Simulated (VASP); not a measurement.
# InBi with PBEsol: from relaxation to properties

Aim: relax InBi with PBEsol, compute its properties on that cell and hold them against experiment. The steps: full relaxation (PBEsol), second relaxation, density, ELF and potential (PBEsol), bands along the symmetry lines (PBEsol), total and projected DOS (PBEsol), bands along the symmetry lines (PBEsol + SOC) and vibrations at Γ (PBEsol). The start is a cell from a database of measured crystal structures.

Calculated with VASP 6.6.1; PBEsol; plane waves and PAW (In_d, Bi_d), in the first sound run; inputs show where later runs differ.

**What experiment says.**

For InBi, layered tetragonal (single crystal grown by modified horizontal Bridgman technique), “Extremely large magnetoresistance induced by hidden three-dimensional Dirac bands in nonmagnetic semimetal InBi” (2018, arxiv:1811.09383) gives, by single crystal X-ray diffraction: lattice constant c 4.776 Å.

This is a report of a sequence of runs, with most program output left out.

The database entry behind the starting cell differs from later determinations by our own check (an axis about 1.4 % long against later determinations), so it need not match the best structure at ambient conditions.

## (1) The structure

Before any relaxation, the start is as follows. It takes space group P4/nmm (No. 129, tetragonal). Conventional cell: a = 4.959 Å, b = 4.959 Å, c = 4.840 Å, α = 90.00°, β = 90.00°, γ = 90.00°. Nearest to In lie 4 Bi at 3.12 Å. Nearest to Bi lie 4 In at 3.12 Å. Farther neighbours are not listed.

## (2) Full relaxation (PBEsol)

The start need not lie at this functional's minimum. ISIF = 3 frees volume, shape and positions, and EDIFFG sets the threshold on forces and stress at which the search stops. PBEsol restores the gradient expansion of exchange and is tuned for the cells of solids.

File INCAR:

```
SYSTEM = InBi
PREC = Accurate
ENCUT = 400
EDIFF = 1E-06
NELM = 100
ISMEAR = 1
SIGMA = 0.2
LREAL = .FALSE.
ALGO = Normal
GGA = PS
NBANDS = 34
LORBIT = 11
LWAVE = .FALSE.
LCHARG = .FALSE.
KPAR = 4
IBRION = 2
NSW = 60
ISIF = 3
EDIFFG = -0.01
```

File POSCAR:

```
InBi
1.0
    4.9589000000      0.0000000000      0.0000000000
    0.0000000000      4.9589000000      0.0000000000
    0.0000000000      0.0000000000      4.8396000000
In Bi
2 2
Direct
    0.0000000000      0.0000000000      0.0000000000
    0.5000000000      0.5000000000      0.0000000000
    0.0000000000      0.5000000000      0.3918000000
    0.5000000000      0.0000000000      0.6082000000
```

File KPOINTS:

```
Automatic mesh
0
Gamma
6 6 6
0 0 0
```

The projector-augmented-wave data sets are In_d and Bi_d (PBE family, release 64).

Launch:

```
> mpirun -np 4 vasp_std
```

Run time: 41 s. Hardware: 4 MPI ranks of AMD EPYC 9R45, shared host; peak memory 0.87 GiB.

The k-mesh is coarse for a metal. The PAW data sets were made with PBE, which is usual practice but a small mismatch for other functionals. The run keeps the 16 symmetry operations of its start, so it cannot find a distortion of lower symmetry.

The steps of the relaxation:

```
step  energy less that of the first step (eV)  largest force (eV/Å)  pressure (GPa)  volume (Å³)
   1                                   0.0000                0.0239           -0.93       119.01
   2                                  -0.0066                0.0862            0.37       116.06
   3                                  -0.0073                0.0721            0.06       116.73
   4                                  -0.0082                0.0498            0.03       116.74
   5                                  -0.0089                0.0163           -0.01       116.74
   6                                  -0.0089                0.0145           -0.01       116.74
   7                                  -0.0089                0.0122           -0.01       116.74
   8                                  -0.0089                0.0104           -0.01       116.70
   9                                  -0.0090                0.0072            0.00       116.59
```

```
conventional cell, symmetrised  before  after  change
                         a (Å)   4.959  4.904  -1.1 %
                         b (Å)   4.959  4.904  -1.1 %
                         c (Å)   4.840  4.847  +0.2 %
              volume (Å³/atom)   29.75  29.15  -2.0 %
```

The atoms that moved most (Å, as changes of fractional coordinates times the final cell):

```
atom     dx     dy      dz  length
 Bi3  0.000  0.000   0.014   0.014
 Bi4  0.000  0.000  -0.014   0.014
```

The relaxed structure:

```cif
data_structure
_symmetry_space_group_name_H-M 'P 1'
_symmetry_Int_Tables_number 1
_cell_length_a 4.9042
_cell_length_b 4.9042
_cell_length_c 4.8475
_cell_angle_alpha 90.000
_cell_angle_beta 90.000
_cell_angle_gamma 90.000
_cell_volume 116.59
loop_
_atom_site_label
_atom_site_type_symbol
_atom_site_fract_x
_atom_site_fract_y
_atom_site_fract_z
_atom_site_occupancy
In1 In 0.00000 0.00000 0.00000 1
In2 In 0.50000 0.50000 0.00000 1
Bi3 Bi 0.00000 0.50000 0.39467 1
Bi4 Bi 0.50000 0.00000 0.60533 1
```

This step gave:

```
electrons                       : 56
bands                           : 34
irreducible k-points            : 40
symmetry operations             : 16
free energy (TOTEN)             : -14.67 eV
energy at zero smearing         : -14.67 eV
Fermi energy                    : 7.128 eV
pressure                        : 0.002238 GPa
metallic                        : yes
SCF cycles over all ionic steps : 56
```

It ends with a largest force of 0.007 eV/Å and a pressure of 0.00 GPa. The volume lies -2.0 % from that of the database's start, which holds the thermal and zero-point expansion of its experiment.

## (3) Second relaxation

The basis stayed that of the start cell while the cell moved. A rerun from the cell reached resets it; the error of the finite cutoff stays.

INCAR is that of step 2.

File POSCAR:

```
InBi
1.0
    4.9041938348      0.0000000000      0.0000000000
    0.0000000000      4.9041938348      0.0000000000
    0.0000000000      0.0000000000      4.8474518399
In Bi
2 2
Direct
    0.0000000000      0.0000000000      0.0000000000
    0.5000000000      0.5000000000      0.0000000000
    0.0000000000      0.5000000000      0.3946734829
    0.5000000000      0.0000000000      0.6053265171
```

KPOINTS is that of step 2.

Launch:

```
> mpirun -np 4 vasp_std
```

The job ended after 7.8 s (4 MPI ranks; peak memory 0.84 GiB; 29 s of CPU time).

Little changed from the start: no atom moved by 0.005 Å and no cell edge by 0.1 %.

This step gave:

```
pressure                        : -0.01365 GPa
SCF cycles over all ionic steps : 11
```

It ends with a largest force of 0.008 eV/Å and a pressure of -0.01 GPa. The volume moved by under 0.01 %: the run met its threshold at the first step.

## (4) Density, ELF and potential (PBEsol)

A single point on the relaxed cell gives a clean self-consistent state, with density, ELF and potential written out.

Edit INCAR of step 3 so:

```diff
@@ -13,7 +13,5 @@
 LWAVE = .FALSE.
-LCHARG = .FALSE.
-KPAR = 4
-IBRION = 2
-NSW = 60
-ISIF = 3
-EDIFFG = -0.01
+LCHARG = .TRUE.
+ISIF = 2
+LELF = .TRUE.
+LVHAR = .TRUE.
```

POSCAR is that of step 3.

KPOINTS is that of step 3.

Launch:

```
> mpirun -np 4 vasp_std
```

Run time: 9.8 s. Hardware: 4 MPI ranks; peak memory 0.53 GiB; 37 s of CPU time.

This step gave:

| Quantity | Value |
| --- | --- |
| SCF cycles | 12 |
| bands | 36 |
| pressure | -3.33e-4 GPa |

Valence electrons inside each PAW sphere by angular momentum. Sphere charges, by row:

```
atom  s (e)  p (e)  d (e)  tot (e)
 In1  0.973  0.517  9.857    11.35
 In2  0.973  0.517  9.857    11.35
 Bi3  1.531  1.352  9.914     12.8
 Bi4  1.531  1.352  9.914     12.8
```

ELF in the ac plane at fractional y = 0.000, with atoms of In and Bi within 0.2 Å of it. It is the smooth field of the valence electrons, not physical close to the nuclei.

Ten even steps from '0' (0.03) to '9' (0.57), each cell a mean:
```
01445544454530
34556666666553
55567888877545
44568854697654
23569647487642
01469745598521
01268977897410
11247899985311
33224688753223
44321244321234
55432100012455
02543100123541
20444322234520
```
Columns run along a (4.9 Å), rows up along c (4.8 Å). Atoms in or near the plane, at fractional coordinates: In at (0.00, 0.00), Bi at (0.50, 0.61).

Valence density in the ac plane at fractional y = 0.000, with atoms of In and Bi within 0.2 Å of it. It is the smooth field of the valence electrons, not physical close to the nuclei.

Ten even steps from '0' (0 e/Å³) to '9' (11 e/Å³), each cell a mean:
```
74100000000026
21000000000001
00000001000000
00000134200000
00000268510000
00000267410000
00000123200000
00000000000000
00000000000000
00000000000000
10000000000000
52000000000014
95100000000027
```
Columns run along a (4.9 Å), rows up along c (4.8 Å). Atoms in or near the plane, at fractional coordinates: In at (0.00, 0.00), Bi at (0.50, 0.61).

Electrostatic potential energy in the ac plane at fractional y = 0.000, with atoms of In and Bi within 0.2 Å of it. With pseudopotentials it is smooth inside the atoms' cores, unlike the true potential.

Ten even steps from '_' (-95 eV) to '@' (3 eV), each cell a mean:
```
__::**@@@@@@@@@@@@@@@@%%==..
==++%%@@@@@@@@@@@@@@@@@@##==
%%%%@@@@@@%%****##%%@@@@@@%%
@@@@@@@@%%==::..--**@@@@@@@@
@@@@@@@@##::______==%%@@@@@@
@@@@@@@@##--____..++%%@@@@@@
@@@@@@@@%%++--::==##@@@@@@@@
@@@@@@@@@@%%####%%@@@@@@@@@@
@@@@@@@@@@@@@@@@@@@@@@@@@@@@
@@@@@@@@@@@@@@@@@@@@@@@@@@@@
**##@@@@@@@@@@@@@@@@@@@@%%**
..--##@@@@@@@@@@@@@@@@%%++::
__..++%%@@@@@@@@@@@@@@##--__
```
Columns run along a (4.9 Å; values clipped at the 3rd and 97th percentile), rows up along c (4.8 Å). Atoms in or near the plane, at fractional coordinates: In at (0.00, 0.00), Bi at (0.50, 0.61).

In this run the pressure is 0.00 GPa, small enough to go on.

## (5) Bands along the symmetry lines (PBEsol)

The mesh alone shows little of the dispersion and can miss band extrema, so KPOINTS_OPT adds a path through the symmetry points after the self-consistent cycle.

File INCAR:

```
SYSTEM = InBi
PREC = Accurate
ENCUT = 400
EDIFF = 1E-06
NELM = 100
ISMEAR = 1
SIGMA = 0.2
LREAL = .FALSE.
ALGO = Normal
GGA = PS
NBANDS = 42
LORBIT = 11
LWAVE = .FALSE.
LCHARG = .FALSE.
KPAR = 4
```

POSCAR is that of step 4.

KPOINTS is that of step 4.

File KPOINTS_OPT:

```
Line mode
16
Line-mode
Reciprocal
  0.00000000   0.00000000   0.00000000 GAMMA
  0.00000000   0.50000000   0.00000000 X

  0.00000000   0.50000000   0.00000000 X
  0.50000000   0.50000000   0.00000000 M

  0.50000000   0.50000000   0.00000000 M
  0.00000000   0.00000000   0.00000000 GAMMA

  0.00000000   0.00000000   0.00000000 GAMMA
  0.00000000   0.00000000   0.50000000 Z

  0.00000000   0.00000000   0.50000000 Z
  0.00000000   0.50000000   0.50000000 R

  0.00000000   0.50000000   0.50000000 R
  0.50000000   0.50000000   0.50000000 A

  0.50000000   0.50000000   0.50000000 A
  0.00000000   0.00000000   0.50000000 Z

  0.00000000   0.50000000   0.00000000 X
  0.00000000   0.50000000   0.50000000 R

  0.50000000   0.50000000   0.00000000 M
  0.50000000   0.50000000   0.50000000 A
```

Launch:

```
> mpirun -np 4 vasp_std
```

It took 34 s on 4 MPI ranks; peak memory 1.1 GiB.

Spin-orbit coupling is off here; with elements this heavy it splits and shifts levels by tenths of an eV or more.

Numbers from this step:

```yaml
bands: 42
pressure: -0.001859 GPa
```

The electronic bands at the labelled points (eV, zero at the Fermi level; # counts the bands kept):

```
          point     #3     #4     #5     #6     #7    #8    #9   #10
              Γ  -3.36  -2.62  -2.15   0.82   1.23  1.23  3.20  3.20
0.47 of the way  -2.97  -2.09  -0.84  -0.22   0.23  1.75  2.33  2.89
              X  -1.88  -1.88  -1.64  -1.64   1.30  1.30  2.98  2.98
0.53 of the way  -1.61  -1.61  -0.86  -0.86   1.63  1.63  2.28  2.28
              M  -1.10  -1.10   0.22   0.22   0.62  0.62  0.73  0.73
0.53 of the way  -2.46  -1.74  -1.15   0.09   0.82  1.35  2.18  2.98
              Γ  -3.36  -2.62  -2.15   0.82   1.23  1.23  3.20  3.20
0.47 of the way  -2.96  -2.43  -0.56   0.26   0.45  0.45  2.15  3.04
              Z  -1.89  -1.89  -1.15  -1.15  -0.94  1.03  2.81  3.73
0.47 of the way  -1.99  -1.59  -1.19  -0.90   0.68  2.01  2.43  2.61
              R  -1.16  -1.16  -0.81  -0.81   0.07  0.07  1.94  1.94
0.47 of the way  -3.24  -3.24  -1.95  -1.95   2.16  2.16  4.14  4.14
              A  -4.22  -4.22  -3.73  -3.73   4.45  4.45  5.86  5.86
0.47 of the way  -3.70  -3.49  -1.47  -0.72   1.13  2.58  3.26  4.04
              Z  -1.89  -1.89  -1.15  -1.15  -0.94  1.03  2.81  3.73
      jump to X  -1.88  -1.88  -1.64  -1.64   1.30  1.30  2.98  2.98
0.47 of the way  -1.78  -1.78  -1.34  -1.34   1.54  1.54  2.97  2.97
              R  -1.16  -1.16  -0.81  -0.81   0.07  0.07  1.94  1.94
      jump to M  -1.10  -1.10   0.22   0.22   0.62  0.62  0.73  0.73
0.47 of the way  -2.70  -2.70  -2.23  -2.23   3.08  3.08  3.21  3.21
              A  -4.22  -4.22  -3.73  -3.73   4.45  4.45  5.86  5.86
```

Of the projections kept (In, Bi), the largest for each band there; the rest of the weight can lie on other orbitals:

```
point       #3       #4       #5       #6       #7       #8       #9      #10
    Γ  Bi 0.68  In 0.96  Bi 0.68  Bi 0.91  Bi 0.80  Bi 0.80  In 0.58  In 0.58
    X  Bi 0.73  Bi 0.73  Bi 0.71  Bi 0.71  In 0.66  In 0.66  Bi 0.61  Bi 0.61
    M  Bi 0.65  Bi 0.65  Bi 0.53  Bi 0.53  In 0.54  In 0.54  Bi 0.61  Bi 0.61
    Γ  Bi 0.68  In 0.96  Bi 0.68  Bi 0.91  Bi 0.80  Bi 0.80  In 0.58  In 0.58
    Z  Bi 0.92  Bi 0.92  In 0.62  In 0.62  Bi 0.88  In 0.79  In 0.60  Bi 0.83
    R  Bi 0.68  Bi 0.68  Bi 0.80  Bi 0.80  In 0.57  In 0.57  In 0.75  In 0.75
```

There is no gap at this level.

## (6) Total and projected DOS (PBEsol)

Here the states are counted by energy and projected on the atoms. The mesh is finer than in the run before.

Edit INCAR of step 5 so:

```diff
@@ -5,3 +5,3 @@
 NELM = 100
-ISMEAR = 1
+ISMEAR = -5
 SIGMA = 0.2
@@ -15 +15,2 @@
 KPAR = 4
+NEDOS = 2001
```

POSCAR is that of step 5.

File KPOINTS:

```
Automatic mesh
0
Gamma
8 8 8
0 0 0
```

Launch:

```
> mpirun -np 4 vasp_std
```

It took 19 s on 4 MPI ranks; peak memory 1.2 GiB.

With tetrahedra the forces and stress of a metal are not exact derivatives of the energy.

Numbers from this step:

- irreducible k-points: 75
- free energy (TOTEN): -14.62 eV
- Fermi energy: 7.186 eV
- pressure: 0.1819 GPa
- DOS at the Fermi level: 0.5152 states/eV/cell

The density of states has structure finer than the step of the table below, so its rows give means over 1 eV, whole bins alone (the curve runs from -12.0 to 3.92 eV). Peaks (eV: height): total -10.4: 3.55, 1.6: 3.64, 2.3: 3.86, 2.8: 3.88; Bi p -1.9: 0.925, -1.3: 0.878, -0.5: 1.01, 1.6: 0.846; In p 1.6: 0.438, 2.3: 0.609, 2.9: 0.682, 3.4: 0.749; In s -5.7: 0.998, -1.9: 0.244, 0.9: 0.291; Bi s -10.4: 2.47.

States under -12.0 eV and over 3.9 eV are left out. The density of states by energy, zero at the Fermi level; means over each step; values in states/eV/cell:

```
energy (eV)    total     Bi p    In p     In s    Bi s     Bi d
        -11     1.98  0.00994  0.0267   0.0403    1.29  0.00158
        -10     1.39  0.00844  0.0159   0.0322   0.967   1.0e-3
         -9        0        0       0        0       0        0
         -8        0        0       0        0       0        0
         -7  0.00882   9.1e-4  9.1e-5  0.00268  9.8e-4   1.4e-5
         -6     1.74    0.197  0.0280    0.582   0.106  0.00712
         -5     1.79    0.186  0.0432    0.645   0.127   0.0112
         -4    0.717    0.136  0.0598    0.130  0.0114  0.00491
         -3     1.77    0.457   0.208   0.0771  0.0255   0.0119
         -2     2.52    0.687   0.257    0.182  0.0463   0.0190
         -1     2.56    0.750   0.280    0.158  0.0556   0.0248
          0     1.37    0.396   0.170    0.103  0.0265   0.0176
          1     1.89    0.485   0.196    0.214  0.0438   0.0356
          2     2.49    0.571   0.342    0.133  0.0409   0.0700
          3     2.97    0.618   0.549   0.0916  0.0292   0.0882
```

Force by atom:

```
atom  x (eV/Å)  y (eV/Å)  z (eV/Å)    size
 In1    0.0000    0.0000    0.0000  0.0000
 In2    0.0000    0.0000    0.0000  0.0000
 Bi3    0.0000    0.0000    0.0631  0.0631
 Bi4    0.0000    0.0000   -0.0631  0.0631
```

The finer mesh and the other smearing move the Fermi level by +0.06 eV from the 6×6×6 run, one measure of the sampling error in the zero of the bands above. Of the states within 0.3 eV of the Fermi level, the largest shares in the PAW spheres are Bi p 29 %, In p 12 % and In s 8 %. The rest lies in smaller channels or between the spheres.

## (7) Bands along the symmetry lines (PBEsol + SOC)

This step: PBEsol, spin-orbit coupling; plane waves and PAW (In_d, Bi_d) (VASP 6.6.1).

The mesh alone shows little of the dispersion and can miss band extrema, so KPOINTS_OPT adds a path through the symmetry points after the self-consistent cycle. Spin-orbit coupling needs spinors and the noncollinear program, where each band holds one electron.

File INCAR:

```
SYSTEM = InBi
PREC = Accurate
ENCUT = 400
EDIFF = 1E-06
NELM = 100
ISMEAR = 1
SIGMA = 0.2
LREAL = .FALSE.
ALGO = Normal
GGA = PS
LNONCOLLINEAR = .TRUE.
MAGMOM = 0 0 0 0 0 0 0 0 0 0 0 0
NBANDS = 68
GGA_COMPAT = .FALSE.
LASPH = .TRUE.
LSORBIT = .TRUE.
LORBIT = 11
LWAVE = .FALSE.
LCHARG = .FALSE.
KPAR = 4
```

POSCAR is that of step 6.

File KPOINTS:

```
Automatic mesh
0
Gamma
5 5 5
0 0 0
```

KPOINTS_OPT is that of step 5.

Launch:

```
> mpirun -np 4 vasp_ncl
```

Run time: 2 min. Hardware: 4 MPI ranks; peak memory 1.8 GiB; 8 min of CPU time.

LASPH is switched on together with spin-orbit coupling, so the change from the scalar run holds both.

Numbers from this step:

| Quantity | Value |
| --- | --- |
| bands | 68 |
| irreducible k-points | 18 |
| free energy (TOTEN) | -16.38 eV |
| energy at zero smearing | -16.38 eV |
| Fermi energy | 7.195 eV |
| pressure | 0.7150 GPa |

On-site spin-orbit energy by atom:

```
atom  on-site spin-orbit energy (eV)
 In1                           -0.08
 In2                           -0.08
 Bi3                           -1.66
 Bi4                           -1.66
```

(Continued in part 2 of 2.)

[Lines on the potential files, build, host, timing and source positions are cut from VASP's logs without a mark.]

[Logs are printed without paths, hosts, clocks, repeated set-up lines and the standing remarks that a program may print on its own settings, such as how far it seeks lower states.]

[Hosts, paths, dates, database ids (printed as entryN), source tags and the programs' standing remarks are cut or masked in the printed files.]

[A measured line is paired with the nearest computed mode of its activity, which favours agreement.]

[In band tables of VASP the shares of atoms and orbitals are scaled to a sum of 1 inside the atoms' spheres.]
